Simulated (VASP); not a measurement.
# A slab model of a single sheet of CdI2

Wanted: how a single sheet of CdI2 relaxes, and what it costs to take an electron out.

Method: PBEsol; plane waves and PAW (I, Cd), in VASP 6.6.1.

**1. Starting point**

The cell holds 3 atoms: 2 I and 1 Cd. Cell: a = 4.346 Å, b = 4.346 Å, c = 18.444 Å, α = 90.0°, β = 90.0°, γ = 120.0°. It derives from CdI2. 1 sheet cut from a layered arrangement of the crystal. Vacuum lies along c.

Coordinates:

```cif
data_structure
_symmetry_space_group_name_H-M 'P 1'
_symmetry_Int_Tables_number 1
_cell_length_a 4.3463
_cell_length_b 4.3463
_cell_length_c 18.4439
_cell_angle_alpha 90.000
_cell_angle_beta 90.000
_cell_angle_gamma 120.000
_cell_volume 301.74
loop_
_atom_site_label
_atom_site_type_symbol
_atom_site_fract_x
_atom_site_fract_y
_atom_site_fract_z
_atom_site_occupancy
I1 I 0.33333 0.66667 0.59336 1
I2 I 0.66667 0.33333 0.40664 1
Cd3 Cd 0.00000 0.00000 0.49998 1
```

**2. Relaxing the slab**

All atoms relax at the fixed cell.

INCAR

```
SYSTEM = CdI2
PREC = Normal
ENCUT = 300
EDIFF = 1E-05
NELM = 120
ISMEAR = 0
SIGMA = 0.05
LREAL = .FALSE.
ALGO = Fast
GGA = PS
NBANDS = 19
LORBIT = 11
LWAVE = .FALSE.
LCHARG = .FALSE.
KPAR = 2
IBRION = 2
NSW = 40
ISIF = 2
EDIFFG = -0.03
POTIM = 0.4
MAXMIX = 40
IDIPOL = 3
LDIPOL = .TRUE.
DIPOL = 0.5 0.5 0.5
```

POSCAR

```
CdI2
1.0
    4.3463284610      0.0000000000      0.0000000000
   -2.1731642310      3.7640308610      0.0000000000
    0.0000000000      0.0000000000     18.4438929012
I Cd
2 1
Direct
    0.3333333330      0.6666666670      0.5933613340
    0.6666666670      0.3333333330      0.4066386660
    0.0000000000      0.0000000000      0.4999806570
```

KPOINTS

```
Automatic mesh
0
Gamma
6 6 1
0 0 0
```

PAW data sets: I and Cd (PBE family, release 64).

Command:

```bash
mpirun -np 2 vasp_std
```

The log of the run:

```text
[banner, memory and clock lines left out]
running    2 mpi-ranks, on    1 nodes
 distrk:  each k-point on    1 cores,    2 groups
 distr:  one band on    1 cores,    1 groups

 POSCAR found type information on POSCAR I Cd
 POSCAR found :  2 types and       3 ions
|                                                                             |
|               ----> ADVICE to this user running VASP <----                  |
|                                                                             |
|     You enforced a specific xc type in the INCAR file but a different       |
|     [... a line on the potential file left out ...]
|     I HOPE YOU KNOW WHAT YOU ARE DOING!                                     |
|                                                                             |

 LDA part: xc-table for (Slater+PW92), standard interpolation
 POSCAR, INCAR and KPOINTS ok, starting setup
 FFT: planning ... GRIDC
 FFT: planning ... GRID_SOFT
 FFT: planning ... GRID
 WAVECAR not read
 entering main loop
       N       E                     dE             d eps       ncg     rms          rms(c)
DAV:   1     0.164086718178E+03    0.16409E+03   -0.70783E+03   269   0.663E+02
DAV:   2     0.659885541599E+01   -0.15749E+03   -0.15391E+03   378   0.181E+02
DAV:   3    -0.633103322024E+01   -0.12930E+02   -0.12895E+02   313   0.631E+01
DAV:   4    -0.666452013119E+01   -0.33349E+00   -0.33341E+00   374   0.974E+00
DAV:   5    -0.666704292112E+01   -0.25228E-02   -0.25228E-02   350   0.897E-01    0.555E+00
RMM:   6    -0.633293002456E+01    0.33411E+00   -0.58985E-01   266   0.436E+00    0.473E+00
RMM:   7    -0.629994277408E+01    0.32987E-01   -0.17669E-01   266   0.180E+00    0.180E+00
RMM:   8    -0.629667498212E+01    0.32678E-02   -0.11983E-02   266   0.858E-01    0.299E-01
RMM:   9    -0.629667842416E+01   -0.34420E-05   -0.16616E-03   266   0.257E-01    0.102E-01
RMM:  10    -0.629678563133E+01   -0.10721E-03   -0.28650E-04   274   0.102E-01    0.234E-02
RMM:  11    -0.629686210049E+01   -0.76469E-04   -0.53691E-05   228   0.487E-02    0.119E-02
RMM:  12    -0.629691174973E+01   -0.49649E-04   -0.13617E-05   184   0.225E-02    0.966E-03
RMM:  13    -0.629695511466E+01   -0.43365E-04   -0.49226E-06   176   0.120E-02    0.562E-03
RMM:  14    -0.629696410762E+01   -0.89930E-05   -0.14115E-06   135   0.670E-03
   1 F= -.62969641E+01 E0= -.62969641E+01  d E =-.629696E+01
 curvature:   0.00 expect dE= 0.000E+00 dE for cont linesearch  0.000E+00
 trial: gam= 0.00000 g(F)=  0.772E-02 g(S)=  0.000E+00 ort = 0.000E+00 (trialstep = 0.100E+01)
 search vector abs. value=  0.772E-02
 bond charge predicted
       N       E                     dE             d eps       ncg     rms          rms(c)
DAV:   1    -0.630331179535E+01   -0.63567E-02   -0.22889E-01   292   0.188E+00    0.217E-01
RMM:   2    -0.630344763247E+01   -0.13584E-03   -0.82107E-03   266   0.439E-01    0.938E-02
RMM:   3    -0.630408945550E+01   -0.64182E-03   -0.95551E-04   266   0.191E-01    0.603E-02
RMM:   4    -0.630411765702E+01   -0.28202E-04   -0.22187E-04   232   0.922E-02    0.633E-02
RMM:   5    -0.630411696423E+01    0.69278E-06   -0.48073E-05   227   0.423E-02
   2 F= -.63041170E+01 E0= -.63041170E+01  d E =-.715286E-02
[...]
3 F= -.63151098E+01 E0= -.63151098E+01  d E =-.181457E-01
[...]
4 F= -.63177538E+01 E0= -.63177538E+01  d E =-.207897E-01
 curvature:  -1.64 expect dE=-0.127E-02 dE for cont linesearch -0.127E-02
 ZBRENT: bracketing found
 ZBRENT: interpolating
 opt :   5.7000  next Energy=    -6.319926 (dE=-0.230E-01)
 bond charge predicted
       N       E                     dE             d eps       ncg     rms          rms(c)
DAV:   1    -0.631731046729E+01    0.44276E-03   -0.71588E-01   266   0.335E+00    0.362E-01
RMM:   2    -0.631959776066E+01   -0.22873E-02   -0.24540E-02   266   0.766E-01    0.979E-02
RMM:   3    -0.631982913363E+01   -0.23137E-03   -0.25998E-03   251   0.306E-01    0.478E-02
RMM:   4    -0.631988380455E+01   -0.54671E-04   -0.56180E-04   237   0.150E-01    0.448E-02
RMM:   5    -0.631988708666E+01   -0.32821E-05   -0.11870E-04   233   0.697E-02    0.291E-02
RMM:   6    -0.631988611745E+01    0.96921E-06   -0.23615E-05   180   0.305E-02
   5 F= -.63198861E+01 E0= -.63198861E+01  d E =-.229220E-01
 curvature:  -2.80 expect dE=-0.223E-05 dE for cont linesearch -0.194E-05
 trial: gam=-0.00937 g(F)=  0.797E-06 g(S)=  0.000E+00 ort = 0.732E-04 (trialstep = 0.194E+01)
 search vector abs. value=  0.104E-06
 reached required accuracy - stopping structural energy minimisation
```

The job ended after 18 s (2 MPI ranks of AMD EPYC 7R43, shared host; peak memory 0.29 GiB; 36 s of CPU time).

The logs omit lines about the potential files and the build; timing stands in the text.

Parts of OUTCAR (step 2):

```text
ion  position               nearest neighbor table
   1  0.333  0.667  0.593-   3 3.04   3 3.04   3 3.04
   2  0.667  0.333  0.407-   3 3.04   3 3.04   3 3.04
   3  0.000  0.000  0.500-   2 3.04   2 3.04   2 3.04   1 3.04   1 3.04   1 3.04

  LATTYP: Found a hexagonal cell.
 ALAT       =     4.3463284610
 C/A-ratio  =     4.2435570774

 Subroutine GETGRP returns: Found  6 space group operations
 (whereof  6 operations were pure point group operations)

The static configuration has the point symmetry C_3v.

 Found      7 irreducible k-points:

   k-points           NKPTS =      7   k-points in BZ     NKDIM =      7   number of bands    NBANDS=     19

   dimension x,y,z NGX =    18 NGY =   18 NGZ =   80
   dimension x,y,z NGXF=    36 NGYF=   36 NGZF=  160

   ENCUT  =  300.0 eV  22.05 Ry    4.70 a.u.   6.14  6.14 26.05*2*pi/ulx,y,z

   NELECT =      26.0000    total number of electrons

 k-points in reciprocal lattice and weights: Automatic mesh
   0.00000000  0.00000000  0.00000000       0.028
   0.16666667 -0.00000000  0.00000000       0.167
   0.33333333 -0.00000000  0.00000000       0.167
   0.50000000 -0.00000000  0.00000000       0.083
   0.16666667  0.16666667  0.00000000       0.167
   0.33333333  0.16666667  0.00000000       0.333
   0.33333333  0.33333333  0.00000000       0.056

 dipolmoment           0.000000      0.000000     -0.000103 electrons x Angstroem

 average (electrostatic) potential at core
       1 -97.9924       2 -97.9911       3 -43.9027

 E-fermi :  -3.3484

 k-point     1 :       0.0000    0.0000    0.0000
  band No.  band energies     occupation
    ...
      9      -4.1282      2.00000
     10      -3.8743      2.00000
     11      -3.8743      2.00000
     12      -3.6049      2.00000
     13      -3.6049      2.00000
     14      -0.7925      0.00000
     15       0.7883      0.00000
     16       2.5337      0.00000
     17       2.5372      0.00000
     18       2.5373      0.00000
    ...

 k-point     2 :       0.1667   -0.0000    0.0000
  band No.  band energies     occupation
    ...
      9      -4.7893      2.00000
     10      -4.2285      2.00000
     11      -4.1802      2.00000
     12      -4.0289      2.00000
     13      -3.5696      2.00000
     14      -0.2988      0.00000
     15       1.4463      0.00000
     16       2.1986      0.00000
     17       2.7717      0.00000
     18       2.9569      0.00000
    ...

 k-point     3 :       0.3333   -0.0000    0.0000
  band No.  band energies     occupation
    ...
      9      -5.8462      2.00000
     10      -4.8103      2.00000
     11      -4.7226      2.00000
     12      -3.8864      2.00000
     13      -3.6457      2.00000
     14      -0.6733      0.00000
     15       1.6422      0.00000
     16       2.7960      0.00000
     17       3.4111      0.00000
     18       3.4794      0.00000
    ...

  Total       -0.9378751     -0.9378751      0.0094211      0.0000000     -0.0000000      0.0000000
  in kB       -4.9799761     -4.9799761      0.0500247      0.0000000     -0.0000000      0.0000000
  external PRESSURE =      -3.3033091 kB  Pullay stress =       0.0000000 kB

  energy-cutoff  :      300.00
  volume of cell :      301.74
      direct lattice vectors                 reciprocal lattice vectors
     4.346328461  0.000000000  0.000000000     0.230079252  0.132836318  0.000000000
    -2.173164231  3.764030861  0.000000000     0.000000000  0.265672636  0.000000000
     0.000000000  0.000000000 18.443892901     0.000000000  0.000000000  0.054218489

 POSITION                                       TOTAL-FORCE (eV/Angst)
 -----------------------------------------------------------------------------------
     -0.00000      2.50935     10.87409        -0.000000     -0.000000     -0.002343
      2.17316      1.25468      7.56937        -0.000000     -0.000000      0.003663
     -0.00000      0.00000      9.22202         0.000000      0.000000     -0.001320
 -----------------------------------------------------------------------------------
    total drift:                               -0.000000      0.000000      0.000301

  FREE ENERGIE OF THE ION-ELECTRON SYSTEM (eV)
  ---------------------------------------------------
  free  energy   TOTEN  =        -6.3198861175 eV

  energy  without entropy=       -6.3198861174  energy(sigma->0) =       -6.31988612

 reached required accuracy - stopping structural energy minimisation

 vacuum level on the upper side and lower side of the slab         2.860         2.861

 total charge
# of ion       s       p       d       tot
------------------------------------------
    1        1.512   2.758   0.013   4.282
    2        1.512   2.758   0.013   4.282
    3        0.385   0.238   9.543  10.167
--------------------------------------------------
tot          3.409   5.753   9.569  18.730

[... 3 further parts left out ...]
```

CONTCAR:

```
CdI2
   1.00000000000000
     4.3463284609999997    0.0000000000000000    0.0000000000000000
    -2.1731642309999999    3.7640308610000002    0.0000000000000000
     0.0000000000000000    0.0000000000000000   18.4438929012000017
  I               Cd
     2     1
Direct
     0.3333333329999988    0.6666666670000012    0.5895768949478554
     0.6666666670000012    0.3333333329999988    0.4104000061644017
     0.0000000000000000    0.0000000000000000    0.5000037558877448
```

The gap is read on the k-mesh alone, so it is an upper bound where the band edges lie off the mesh. The PAW data sets were made with PBE, which is usual practice but a small mismatch for other functionals. The run keeps the 6 symmetry operations of its start, so it cannot find a distortion of lower symmetry.

Relaxation path:

```tsv
step	energy less that of the first step (eV)	largest force (eV/Å)
1	0.0000	0.3173
2	-0.0072	0.2631
3	-0.0181	0.1437
4	-0.0208	0.1015
5	-0.0229	0.0037
```

The atoms that moved most (Å):

```tsv
atom	dx	dy	dz	length
I1	0.000	0.000	-0.070	0.070
I2	0.000	0.000	0.069	0.069
```

Final coordinates:

```
I Cd
1.0
     4.34633    0.00000    0.00000
    -2.17316    3.76403    0.00000
     0.00000    0.00000   18.44389
I Cd
2 1
Cartesian
  0.0000 2.5094 10.8741
  2.1732 1.2547 7.5694
  0.0000 0.0000 9.2220
```

This step gave:

```
electronic cycles              : 42
electrons                      : 26
free energy (TOTEN)            : -6.320 eV
Fermi energy                   : -3.348 eV
metallic                       : no
dipole moment                  : 0, 0, -1.03e-4 e·Å
gap on the k-mesh              : 2.543 eV
least direct gap on the k-mesh : 2.670 eV
```

The run ended after 5 ionic steps, 0.023 eV below its first step, once the forces on the free atoms met EDIFFG = -0.03.

(Part 1 of 3 ends here.)

[Lines on the potential files, build, host, timing and source positions are cut from VASP's logs without a mark.]

[Logs are printed without paths, hosts, clocks, repeated set-up lines and the standing remarks that a program may print on its own settings, such as how far it seeks lower states.]

[Hosts, paths, dates, database ids (printed as entryN), source tags and the programs' standing remarks are cut or masked in the printed files.]

[Runs that stopped without an error message from VASP are left out.]

[In band tables of VASP the shares of atoms and orbitals are scaled to a sum of 1 inside the atoms' spheres.]
